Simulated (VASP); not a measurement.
KFe2S2: work function with PBE

The system is KFe2S2, a slab with vacuum.

```
S Fe K
1.0
     3.64673    0.00000    0.00000
     0.00000    3.64673    0.00000
     0.00000    0.00000   25.65467
S Fe K
4 4 2
Cartesian
  1.8234 1.8234 7.5000
  0.0000 0.0000 9.8342
  0.0000 0.0000 13.8251
  1.8234 1.8234 16.1592
  1.8234 0.0000 8.6671
  0.0000 1.8234 8.6671
  0.0000 1.8234 14.9921
  1.8234 0.0000 14.9921
  1.8234 1.8234 11.8296
  0.0000 0.0000 18.1547
```

The cell isn't the ideal one: the (0 0 1) slab of KFe2S2, cut from the database cell, not relaxed.

```json
{
 "Program": "VASP 6.6.1",
 "Task": "work function",
 "Functional": "PBE",
 "Potentials or basis": "VASP PAW PBE potentials, release 64 (S, Fe, K_sv)",
 "Cutoff": "520 eV",
 "k mesh": "7 × 7 × 1",
 "Occupations": "gaussian, width 0.05 eV",
 "Spin": "collinear spin, ferromagnetic start",
 "Starting moments": "[0.0, 0.0, 0.0, 0.0, 3.0, 3.0, 3.0, 3.0, 0.0, 0.0] μB",
 "Dipole correction": "yes",
 "Further INCAR settings": "ALGO = Normal; EDIFF = 1e-06"
}
```

```
Largest force                                         : 0.570 eV/Å
Band gap on the k mesh                                : none (metal or under the smearing width)
Net moment                                            : 0.11 μB per cell
Site moments                                          : S -0.00, +0.00; Fe +0.03, +0.00; K +0.00 μB
Valence electrons inside the program's atomic spheres : S 3.69, 3.71; Fe 7.64, 7.67; K 7.59, 7.57
Work function of the upper face                       : 2.80 eV
Work function of the lower face                       : 4.62 eV
```

Forces on the atoms (eV/Å):
```
S    0.000  0.000 -0.284
S    0.000  0.000  0.323
S    0.000  0.000 -0.404
S    0.000  0.000  0.570
Fe   0.000  0.000 -0.061
Fe   0.000  0.000 -0.061
Fe   0.000  0.000  0.044
Fe   0.000  0.000  0.044
K    0.000  0.000 -0.050
K    0.000  0.000 -0.122
```

Levels at points of the mesh, in eV from the Fermi level:
Spin up:
```
           k point  band 35  band 36  band 37  band 38  band 39  band 40
(0.00, 0.00, 0.00)    -0.25    -0.02    -0.02     0.15     0.46     0.58
```
Spin down:
```tsv
k point	band 32	band 33	band 34	band 35	band 36	band 37	band 38	band 39	band 40	band 41
(0.00, 0.00, 0.00)	-0.48	-0.39	-0.24	-0.24	0.02	0.02	0.17	0.46	0.60	0.93
```

Run time: 20 min on 1 thread of Intel(R) Xeon(R) Platinum 8488C (Sapphire Rapids), with other jobs on the host, peak memory 0.64 GiB.

Caveat: the starting moments collapsed, and a magnetic state may lie lower.
